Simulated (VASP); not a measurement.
# NaPt2I: structure and properties in VASP, part 2 of 2

What structure does NaPt2I take at this level, and what are its properties? The cell is invented: other elements were put on sites of a known structure type. It may not be a known or stable phase.

VASP 6.6.1, plane waves and PAW; the level of theory is named at each step.

Still holding for the runs below: The k-mesh is coarse for a metal.

So far. Step 6 (Total and projected DOS (PBE)): The finer mesh and the other smearing move the Fermi level by -0.17 eV from the 5×5×4 run, one measure of the sampling error in the zero of the bands above. Of the states within 0.3 eV of the Fermi level, the largest shares in the PAW spheres are Pt d 40 %, Pt s 11 % and I p 11 %. The rest lies in smaller channels or between the spheres. The relaxed cell has a = 4.801, c = 5.885 Å (conventional setting).

### Step 8. Bands along the symmetry lines (PBE + SOC)

This step: PBE, spin-orbit coupling; plane waves and PAW (Na_pv, Pt, I); invented cell (VASP 6.6.1).

Levels along the symmetry lines show where the bands peak and cross; KPOINTS_OPT computes them in the converged potential. Spin-orbit coupling needs spinors and the noncollinear program, where each band holds one electron.

Input file INCAR:

```
SYSTEM = NaPt2I
PREC = Accurate
ENCUT = 400
EDIFF = 1E-06
NELM = 100
ISMEAR = 0
SIGMA = 0.05
LREAL = .FALSE.
ALGO = Normal
GGA = PE
LNONCOLLINEAR = .TRUE.
MAGMOM = 0 0 0 0 0 0 0 0 0 0 0 0
NBANDS = 46
GGA_COMPAT = .FALSE.
LASPH = .TRUE.
LSORBIT = .TRUE.
LMAXMIX = 4
LORBIT = 11
LWAVE = .FALSE.
LCHARG = .FALSE.
KPAR = 2
```

Input file POSCAR:

```
NaPt2I
1.0
    4.8010783366      0.0000000000      0.0000000000
   -2.4005391683      4.1578557924      0.0000000000
    0.0000000000      0.0000000000      5.8848318102
Na Pt I
1 2 1
Direct
    0.0000000000      0.0000000000      0.5000000000
    0.3333333300      0.6666666700      0.0251689436
    0.6666666700      0.3333333300      0.9748310564
    0.0000000000      0.0000000000      0.0000000000
```

Input file KPOINTS:

```
Automatic mesh
0
Gamma
4 4 3
0 0 0
```

Input file KPOINTS_OPT:

```
Line mode
16
Line-mode
Reciprocal
  0.00000000   0.00000000   0.00000000 GAMMA
  0.50000000   0.00000000   0.00000000 M

  0.50000000   0.00000000   0.00000000 M
  0.33333333   0.33333333   0.00000000 K

  0.33333333   0.33333333   0.00000000 K
  0.00000000   0.00000000   0.00000000 GAMMA

  0.00000000   0.00000000   0.00000000 GAMMA
  0.00000000   0.00000000   0.50000000 A

  0.00000000   0.00000000   0.50000000 A
  0.50000000   0.00000000   0.50000000 L

  0.50000000   0.00000000   0.50000000 L
  0.33333333   0.33333333   0.50000000 H

  0.33333333   0.33333333   0.50000000 H
  0.00000000   0.00000000   0.50000000 A

  0.50000000   0.00000000   0.50000000 L
  0.50000000   0.00000000   0.00000000 M

  0.33333333   0.33333333   0.00000000 K
  0.33333333   0.33333333   0.50000000 H
```

PAW data sets: Na_pv, Pt and I (PBE family, release 64).

Command:

```sh
mpirun -np 2 vasp_ncl
```

The job ended after 7 min (2 MPI ranks of AMD EPYC 7R43, shared host; peak memory 0.73 GiB; 14 min of CPU time).

LASPH is switched on together with spin-orbit coupling, so the change from the scalar run holds both.

Numbers from this step:

```
SCF cycles              : 16
bands                   : 46
irreducible k-points    : 9
free energy (TOTEN)     : -14.76 eV
energy at zero smearing : -14.76 eV
Fermi energy            : 4.093 eV
pressure                : 0.8786 GPa
```

On-site spin-orbit energy by atom:

```csv
atom,on-site spin-orbit energy (eV)
Na1,-0.001
Pt2,-0.637
Pt3,-0.637
I4,-0.252
```

Electronic bands along the path, in eV, zero at the Fermi level; # counts the bands kept:

```csv
point,#21,#22,#23,#24,#25,#26,#27,#28
Γ,-0.94,-0.94,-0.92,-0.92,1.51,1.51,2.06,2.06
0.53 of the way,-0.83,-0.83,-0.64,-0.64,-0.44,-0.44,-0.07,-0.07
M,-1.09,-1.09,-0.94,-0.94,-0.51,-0.51,0.75,0.75
0.47 of the way,-1.10,-1.10,-0.77,-0.77,-0.41,-0.41,1.72,1.72
K,-1.18,-1.18,-0.69,-0.69,-0.24,-0.24,2.65,2.65
0.47 of the way,-0.95,-0.95,-0.75,-0.75,-0.26,-0.26,0.32,0.32
Γ,-0.94,-0.94,-0.92,-0.92,1.51,1.51,2.06,2.06
0.47 of the way,-0.93,-0.93,-0.93,-0.93,1.52,1.52,1.61,1.61
A,-0.94,-0.94,-0.93,-0.93,1.15,1.15,1.53,1.53
0.53 of the way,-0.80,-0.80,-0.63,-0.63,-0.35,-0.35,-0.06,-0.06
L,-1.07,-1.07,-0.89,-0.89,-0.51,-0.51,0.88,0.88
0.47 of the way,-1.08,-1.08,-0.73,-0.73,-0.42,-0.42,1.39,1.39
H,-1.16,-1.16,-0.65,-0.65,-0.26,-0.26,2.05,2.05
0.47 of the way,-0.88,-0.88,-0.75,-0.75,-0.27,-0.27,0.48,0.48
A,-0.94,-0.94,-0.93,-0.93,1.15,1.15,1.53,1.53
jump to L,-1.07,-1.07,-0.89,-0.89,-0.51,-0.51,0.88,0.88
0.53 of the way,-1.09,-1.09,-0.91,-0.91,-0.51,-0.51,0.81,0.81
M,-1.09,-1.09,-0.94,-0.94,-0.51,-0.51,0.75,0.75
jump to K,-1.18,-1.18,-0.69,-0.69,-0.24,-0.24,2.65,2.65
0.47 of the way,-1.18,-1.18,-0.67,-0.67,-0.25,-0.25,2.61,2.61
H,-1.16,-1.16,-0.65,-0.65,-0.26,-0.26,2.05,2.05
```

Of the projections kept (Na, Pt, I), the largest for each band there; the rest of the weight can lie on other orbitals:

```csv
point,#21,#22,#23,#24,#25,#26,#27,#28
Γ,Pt 0.99,Pt 0.99,Pt 0.99,Pt 0.99,Pt 0.70,Pt 0.70,Pt 0.65,Pt 0.65
M,Pt 0.99,Pt 0.99,Pt 0.90,Pt 0.90,Pt 0.94,Pt 0.94,Pt 0.86,Pt 0.86
K,Pt 0.89,Pt 0.89,Pt 0.99,Pt 0.99,Pt 0.97,Pt 0.97,Na 0.66,Na 0.66
Γ,Pt 0.99,Pt 0.99,Pt 0.99,Pt 0.99,Pt 0.70,Pt 0.70,Pt 0.65,Pt 0.65
A,Pt 1.00,Pt 1.00,Pt 0.99,Pt 0.99,I 0.57,I 0.57,Pt 0.70,Pt 0.70
L,Pt 0.99,Pt 0.99,Pt 0.92,Pt 0.92,Pt 0.95,Pt 0.95,Pt 0.87,Pt 0.87
```

Force by atom:

```csv
atom,x (eV/Å),y (eV/Å),z (eV/Å),size
Na1,0.000,0.000,0.000,0.000
Pt2,0.000,0.000,-0.177,0.177
Pt3,0.000,0.000,0.177,0.177
I4,0.000,0.000,0.000,0.000
```

At these settings, which differ from those of the relaxation, the cell is under a pressure of 0.9 GPa. Part of this is the spin-orbit coupling, so a relaxation with it would give a larger cell.

### Step 9. Relaxing the atoms (PBE), changed input

This step: PBE; plane waves and PAW (Na_pv, Pt, I); invented cell (VASP 6.6.1).

This run is made with a changed input; what comes of it follows.

Input file INCAR:

```
SYSTEM = NaPt2I
PREC = Accurate
ENCUT = 400
EDIFF = 1E-06
NELM = 58
ISMEAR = 0
SIGMA = 0.05
LREAL = .FALSE.
ALGO = Normal
GGA = PE
NBANDS = 23
LORBIT = 11
LWAVE = .FALSE.
LCHARG = .FALSE.
KPAR = 2
IBRION = 2
NSW = 30
ISIF = 2
EDIFFG = -0.01
ICHARG = 11
```

POSCAR is that of step 8.

Input file KPOINTS:

```
Automatic mesh
0
Gamma
5 5 4
0 0 0
```

Command:

```sh
mpirun -np 2 vasp_std
```

Wall time 3 s (2 MPI ranks).

The run ended with an error.

VASP's message: “ERROR: charge density could not be read from file CHGCAR for ICHARG>10”. No number of this run is used.

The fault in the input: density file missing or never updated (ICHARG = 11). ICHARG = 11 needs the CHGCAR of a converged run, and 12 never updates the atomic density.

### Step 10. Outcome

```
relaxed volume                            : 29.37 Å³/atom
relaxed conventional cell a, b, c         : 4.801, 4.801, 5.885 Å; angles 90.0, 90.0, 120.0°
space group after relaxing, within 0.02 Å : P-3m1 (No. 164)
band gap                                  : none, a metal
DOS at the Fermi level                    : 1.28 states/eV/cell
highest zone-centre mode                  : 229 cm⁻¹
imaginary zone-centre modes               : 3, down to 87i cm⁻¹
band gap (PBE + SOC)                      : none, a metal
```

With PBE, NaPt2I relaxes to 29.37 Å³/atom in space group P-3m1 (held by the symmetry of the run) and comes out as a metal. Band structure (PBE): Of the bands kept, 2 cross the Fermi level on this path. Zone-centre phonons (PBE): The highest mode in this list at Γ, 229.1 cm⁻¹, is mostly motion of Na (82 % of the kinetic energy). 3 modes are imaginary, down to 86.5i cm⁻¹: the energy falls along them. Bands along the symmetry lines (PBE + SOC): Of the bands kept, 4 cross the Fermi level on this path (spinor bands, one electron each). LASPH was switched on together with spin-orbit coupling, so shifts put down to the coupling hold both changes. The k-sampling is coarse for a metal, so the Fermi level, pressures and the shape of the cell carry errors. Imaginary modes at Γ mean that the cell would distort to a lower symmetry. No search among competing phases was made. All values are for a static lattice at zero temperature.

[Lines on the potential files, build, host, timing and source positions are cut from VASP's logs without a mark.]

[Logs are printed without paths, hosts, clocks, repeated set-up lines and the standing remarks that a program may print on its own settings, such as how far it seeks lower states.]

[Hosts, paths, dates, database ids (printed as entryN), source tags and the programs' standing remarks are cut or masked in the printed files.]

[A measured line is paired with the nearest computed mode of its activity, which favours agreement.]

[In band tables of VASP the shares of atoms and orbitals are scaled to a sum of 1 inside the atoms' spheres.]
